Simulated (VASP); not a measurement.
# CdBr2 (R-3m) in VASP: single point with r2SCAN

Aim: the single point of CdBr2 with r2SCAN.

All numbers are computed with VASP 6.6.1; they aren't measurements. Logs are shortened: lines on timing, memory, paths and dates and some standing lists are left out, and cuts for length are marked.

## 1. The cell of the first run

Symmetry: R-3m, No. 166, trigonal system. Conventional cell: a = 3.981 Å, b = 3.981 Å, c = 18.848 Å, α = 90.00°, β = 90.00°, γ = 120.00°. Cd (site symmetry -3m) has 6 Br at 2.78 Å within 3.7 Å. Br (site symmetry 3m) has 3 Cd at 2.78 Å within 3.7 Å.

## 2. Single point, r2SCAN

The input, POSCAR:

```
CdBr2
1.0
    1.9905408211      1.1492392789      6.2827940235
   -1.9905408211      1.1492392789      6.2827940235
    0.0000000000     -2.2984785578      6.2827940235
Cd Br
1 2
Direct
    0.0000000000      0.0000000000      0.0000000000
    0.2502477753      0.2502477753      0.2502477753
    0.7497522247      0.7497522247      0.7497522247
```

The input, INCAR.step1:

```
SYSTEM = CdBr2
  ALGO = Normal
  EDIFF = 1E-4
  ENCUT = 520
  GGA = PE
  ISMEAR = 0
  LASPH = .TRUE.
  LCHARG = .FALSE.
  LREAL = .FALSE.
  LWAVE = .TRUE.
  NBANDS = 20
  NELM = 100
  PREC = Accurate
  SIGMA = 0.01
```

The input, INCAR.step2:

```
SYSTEM = CdBr2
  ALGO = Normal
  EDIFF = 1E-7
  ENCUT = 520
  ISIF = 2
  ISMEAR = 0
  ISTART = 1
  LASPH = .TRUE.
  LCHARG = .FALSE.
  LMIXTAU = .TRUE.
  LREAL = .FALSE.
  LWAVE = .FALSE.
  METAGGA = R2SCAN
  NBANDS = 20
  NELM = 100
  PREC = Accurate
  SIGMA = 0.01
```

The input, KPOINTS:

```
k-points
0
G
  6 6 6
  0 0 0
```

Potentials or basis: VASP PAW PBE potentials, release 64 (Cd, Br).

On the command line:

```sh
$ cat potpaw_PBE.64/Cd/POTCAR potpaw_PBE.64/Br/POTCAR > POTCAR
$ cp INCAR.step1 INCAR
$ mpirun -np 1 vasp_std > vasp.out
$ cp INCAR.step2 INCAR
$ mpirun -np 1 vasp_std > vasp.out
```

OUTCAR:

```text
SYSTEM = CdBr2
   EDIFF = 1E-7
   ENCUT = 520
   ISIF = 2
   ISMEAR = 0
   ISTART = 1
   LASPH = .TRUE.
   LREAL = .FALSE.
   METAGGA = R2SCAN
   NELM = 100
   PREC = Accurate

 ion  position               nearest neighbor table
   1  0.000  0.000  0.000-   3 2.78   3 2.78   2 2.78   2 2.78   3 2.78   2 2.78
   2  0.250  0.250  0.250-   1 2.78   1 2.78   1 2.78
   3  0.750  0.750  0.750-   1 2.78   1 2.78   1 2.78

  LATTYP: Found a trigonal (rhomboedric) cell.
 ALAT       =     6.6900302258
 COS(alpha) =     0.8229418132

  Lattice vectors:

 A1 = (   1.9905408211,   1.1492392789,   6.2827940235)
 A2 = (  -1.9905408211,   1.1492392789,   6.2827940235)
 A3 = (   0.0000000000,  -2.2984785578,   6.2827940235)

Analysis of symmetry for initial positions (statically):
=====================================================================
 Subroutine PRICEL returns:
 Original cell was already a primitive cell.

 Routine SETGRP: Setting up the symmetry group for a
 trigonal (rhombohedral) supercell.

 Subroutine GETGRP returns: Found 12 space group operations
 (whereof 12 operations were pure point group operations)
 out of a pool of 12 trial point group operations.

The static configuration has the point symmetry D_3d.

Analysis of symmetry for dynamics (positions and initial velocities):
=====================================================================
 Subroutine PRICEL returns:
 Original cell was already a primitive cell.

 Routine SETGRP: Setting up the symmetry group for a
 trigonal (rhombohedral) supercell.

 Subroutine GETGRP returns: Found 12 space group operations
 (whereof 12 operations were pure point group operations)
 out of a pool of 12 trial point group operations.

The dynamic configuration has the point symmetry D_3d.

 Subroutine INISYM returns: Found 12 space group operations
 (whereof 12 operations are pure point group operations),
 and found     1 'primitive' translations

----------------------------------------------------------------------------------------

                                     Primitive cell

  volume of cell :      86.2354

  direct lattice vectors                    reciprocal lattice vectors
     1.990540821  1.149239279  6.282794024     0.251188016  0.145023469  0.053054952
    -1.990540821  1.149239279  6.282794024    -0.251188016  0.145023469  0.053054952
     0.000000000 -2.298478558  6.282794024     0.000000000 -0.290046938  0.053054952

  length of vectors
     6.690030226  6.690030226  6.690030226     0.294859380  0.294859380  0.294859380

  position of ions in fractional coordinates (direct lattice)
     0.000000000  0.000000000  0.000000000
     0.250247775  0.250247775  0.250247775
     0.749752225  0.749752225  0.749752225

  ion indices of the primitive-cell ions
   primitive index   ion index
                 1           1
                 2           2
                 3           3

----------------------------------------------------------------------------------------

 KPOINTS: k-points

Automatic generation of k-mesh.
 Grid dimensions read from file:
 generate k-points for:    6    6    6

 Generating k-lattice:

  Cartesian coordinates                     Fractional coordinates (reciprocal lattice)
     0.041864669  0.024170578  0.008842492     0.166666667  0.000000000  0.000000000
    -0.041864669  0.024170578  0.008842492     0.000000000  0.166666667  0.000000000
     0.000000000 -0.048341156  0.008842492     0.000000000  0.000000000  0.166666667

  Length of vectors
     0.049143230  0.049143230  0.049143230

  Shift w.r.t. Gamma in fractional coordinates (k-lattice)
     0.000000000  0.000000000  0.000000000

 Subroutine IBZKPT returns following result:
 ===========================================

 Found     32 irreducible k-points:

 Following reciprocal coordinates:
            Coordinates               Weight
  0.000000  0.000000  0.000000      1.000000
  0.166667  0.000000 -0.000000      6.000000
  0.333333  0.000000  0.000000      6.000000
  0.500000  0.000000  0.000000      3.000000
  0.166667  0.166667 -0.000000      6.000000
  0.333333  0.166667  0.000000     12.000000
[... 16 lines left out ...]
  0.500000  0.500000  0.166667      6.000000
 -0.333333  0.500000  0.166667     12.000000
 [... further k-points ...]
   k-points           NKPTS =     32   k-points in BZ     NKDIM =     32   number of bands    NBANDS=     20
   number of dos      NEDOS =    301   number of ions     NIONS =      3
   total plane-waves  NPLWV = 125000
   dimension x,y,z NGX =    50 NGY =   50 NGZ =   50
   dimension x,y,z NGXF=   100 NGYF=  100 NGZF=  100
   ions per type =               1   2
   NGX,Y,Z   is equivalent  to a cutoff of  12.42, 12.42, 12.42 a.u.
   NGXF,Y,Z  is equivalent  to a cutoff of  24.85, 24.85, 24.85 a.u.
 SYSTEM =  CdBr2
   PREC   = accura    normal or accurate (medium, high low for compatibility)
   ISTART =      1    job   : 0-new  1-cont  2-samecut
   ICHARG =      0    charge: 1-file 2-atom 10-const
   ISPIN  =      1    spin polarized calculation?
   LNONCOLLINEAR =      F non collinear calculations
   LSORBIT =      F    spin-orbit coupling
   LASPH  =      T    aspherical Exc in radial PAW
   ENCUT  =  520.0 eV  38.22 Ry    6.18 a.u.  12.44 12.44 12.44*2*pi/ulx,y,z
   NELM   =    100;   NELMIN=  2; NELMDL=  0     # of ELM steps
   EDIFF  = 0.1E-06   stopping-criterion for ELM
   LREAL  =      F    real-space projection
   EDIFFG = 0.1E-05   stopping-criterion for IOM
   NSW    =      0    number of steps for IOM
   IBRION =     -1    ionic relax: 0-MD 1-quasi-New 2-CG
   NFREE  =      0    steps in history (QN), initial steepest desc. (CG)
   ISIF   =      2    stress and relaxation
   ISYM   =      2    0-nonsym 1-usesym 2-fastsym
   POTIM  = 0.5000    time-step for ionic-motion
   TEBEG  =    0.0;   TEEND  =   0.0 temperature during run
   PSTRESS=    0.0 pullay stress
   NELECT =      26.0000    total number of electrons
   NUPDOWN=      -1.0000    fix difference up-down
   EMIN   =  10.00;   EMAX   =-10.00  energy-range for DOS
   EFERMI =   0.00;   METHOD = LEGACY
   ISMEAR =     0;   SIGMA  =   0.01  broadening in eV -4-tet -1-fermi 0-gaus
   EFERMI_NEDOS =   21; number of points for ismear=-14 and -15
   IALGO  =     38    algorithm
   IMIX   =      4    mixing-type and parameters
     AMIX     =   0.40;   BMIX     =  1.00
     AMIX_MAG =   1.60;   BMIX_MAG =  1.00
  volume/ion in A,a.u.               =      28.75       193.98
  Fermi-wavevector in a.u.,A,eV,Ry     =   1.097752  2.074450 16.395817  1.205059
  Thomas-Fermi vector in A             =   2.234117
   LORBIT       =      0    0 simple, 1 ext, 2 COOP (PROOUT), +10 PAW based schemes
   METAGGA = R2SCAN    functional components
   LHFCALC =     F    Hartree Fock is set to
   AEXX    =    0.0000 exact exchange contribution
   IVDW    =     0    specifies the selected vdW correction
   LEPSILON=     F    determine dielectric tensor
   LRPA    =     F    only Hartree local field effects (RPA)
 non-spin polarized calculation
 Gauss-broadening in eV      SIGMA  =   0.01
  energy-cutoff  :      520.00
  volume of cell :       86.24
 maximum number of plane-waves:      2357
 NGX is ok and might be reduce to    50
   NGX = 25   NGY = 25   NGZ = 25

 number of electron      25.9999999 magnetization

 Free energy of the ion-electron system (eV)
  ---------------------------------------------------
  ext. energy  EPLUGINS =         0.00000000
  ---------------------------------------------------
  free energy    TOTEN  =       -49.77084089 eV

  energy without entropy =      -49.77084089  energy(sigma->0) =      -49.77084089

 E-fermi :  -0.4597     XC(G=0):  -9.2049

 val. band max:       -0.5159278599   @ k =  -0.1667   0.1667   0.0000
 cond. band min:       2.9111205477   @ k =   0.0000   0.0000   0.0000
 fundamental gap:      3.4270484077
 Fermi energy:        -0.4596964182

 k-point     1 :       0.0000    0.0000    0.0000
  band No.  band energies     occupation
      1     -14.8412      2.00000
      2     -14.2077      2.00000
      3      -7.7291      2.00000
      4      -7.7291      2.00000
      5      -7.5829      2.00000
      6      -7.4160      2.00000
[... 12 lines left out ...]
     19      10.8676      0.00000
     20      10.8676      0.00000

 k-point     2 :       0.1667    0.0000   -0.0000
  band No.  band energies     occupation
      1     -14.7243      2.00000
      2     -14.2014      2.00000
      3      -7.6953      2.00000
      4      -7.6673      2.00000
      5      -7.5288      2.00000
      6      -7.4324      2.00000
[... 12 lines left out ...]
     19      10.6607      0.00000
     20      11.2453      0.00000

 k-point     3 :       0.3333    0.0000    0.0000
  band No.  band energies     occupation
      1     -14.4657      2.00000
      2     -14.1965      2.00000
      3      -7.6617      2.00000
      4      -7.5913      2.00000
      5      -7.4552      2.00000
      6      -7.3822      2.00000
[... 12 lines left out ...]
     19       9.5997      0.00000
     20      10.8491      0.00000

 k-point     4 :       0.5000    0.0000    0.0000
  band No.  band energies     occupation
      1     -14.2995      2.00000
      2     -14.2209      2.00000
      3      -7.6623      2.00000
      4      -7.5944      2.00000
      5      -7.4502      2.00000
      6      -7.3245      2.00000
[... 429 lines left out ...]
 k-point    23 :       0.5000    0.5000    0.1667
  band No.  band energies     occupation
      1     -14.3880      2.00000
      2     -14.2774      2.00000
      3      -7.6582      2.00000
      4      -7.5884      2.00000
      5      -7.4415      2.00000
      6      -7.3991      2.00000
[... 12 lines left out ...]
     19       9.8750      0.00000
     20      11.2234      0.00000

 k-point    24 :      -0.3333    0.5000    0.1667
  band No.  band energies     occupation
      1     -14.2705      2.00000
      2     -14.2496      2.00000
      3      -7.6190      2.00000
      4      -7.5422      2.00000
      5      -7.4290      2.00000
      6      -7.3814      2.00000
[... 12 lines left out ...]
     19      10.3429      0.00000
     20      11.7003      0.00000

 [... further k-points ...]

------------------------ aborting loop because EDIFF is reached ----------------------------------------

  FORCE on cell =-STRESS in cart. coord.  units (eV):
  Direction    XX          YY          ZZ          XY          YZ          ZX
  --------------------------------------------------------------------------------------
  -------------------------------------------------------------------------------------
  Total        0.6209372      0.6209372      0.5755777     -0.0000000     -0.0000000      0.0000000
  in kB       11.5364621     11.5364621     10.6937224     -0.0000000     -0.0000000      0.0000000
  external PRESSURE =      11.2555489 kB  Pullay stress =       0.0000000 kB

 VOLUME and BASIS-vectors are now :
 -----------------------------------------------------------------------------
  energy-cutoff  :      520.00
  volume of cell :       86.24
      direct lattice vectors                 reciprocal lattice vectors
     1.990540821  1.149239279  6.282794024     0.251188016  0.145023469  0.053054952
    -1.990540821  1.149239279  6.282794024    -0.251188016  0.145023469  0.053054952
     0.000000000 -2.298478558  6.282794024     0.000000000 -0.290046938  0.053054952

 POSITION                                       TOTAL-FORCE (eV/Angst)
 -----------------------------------------------------------------------------------
      0.00000      0.00000      0.00000         0.000000      0.000000      0.000000
      0.00000      0.00000      4.71677         0.000000     -0.000000     -0.025791
      0.00000      0.00000     14.13162         0.000000     -0.000000      0.025791
 -----------------------------------------------------------------------------------
    total drift:                               -0.000000     -0.000000      0.000000

  FREE ENERGIE OF THE ION-ELECTRON SYSTEM (eV)
  ---------------------------------------------------
  free  energy   TOTEN  =       -49.7708408945 eV

  energy  without entropy=      -49.7708408945  energy(sigma->0) =      -49.77084089
```

It took 15 min on 1 thread of AMD EPYC 7R43 (Zen 3), shared host; peak memory 0.36 GiB.

Results:

- Free energy: -49.7708 eV
- Pressure: 1.1 GPa
- Largest force: 0.026 eV/Å
- Band gap on the k mesh: 3.43 eV (least direct gap 3.61 eV)

Forces on the atoms (eV/Å):
```
Cd   0.000  0.000  0.000
Br   0.000  0.000 -0.026
Br   0.000  0.000  0.026
```

Levels at points of the mesh, in eV from the valence-band top:
| k point | band 10 | band 11 | band 12 | band 13 | band 14 | band 15 | band 16 | band 17 |
| --- | --- | --- | --- | --- | --- | --- | --- | --- |
| (0.00, 0.00, 0.00) | -0.47 | -0.19 | -0.19 | -0.19 | 3.43 | 5.96 | 8.66 | 8.66 |
| (0.50, 0.00, 0.00) | -1.67 | -1.37 | -0.82 | -0.40 | 4.60 | 7.07 | 8.77 | 9.27 |
| (0.50, 0.50, 0.00) | -1.57 | -1.30 | -0.11 | -0.04 | 3.94 | 6.30 | 8.21 | 9.01 |
| (0.50, 0.50, 0.50) | -0.61 | -0.61 | -0.06 | -0.06 | 4.65 | 6.03 | 8.92 | 8.92 |

Caveat: the PAW data sets were made with another functional, which shifts forces and pressure a little. r2SCAN opens gaps a little over a GGA but as a rule still falls short of measured ones.
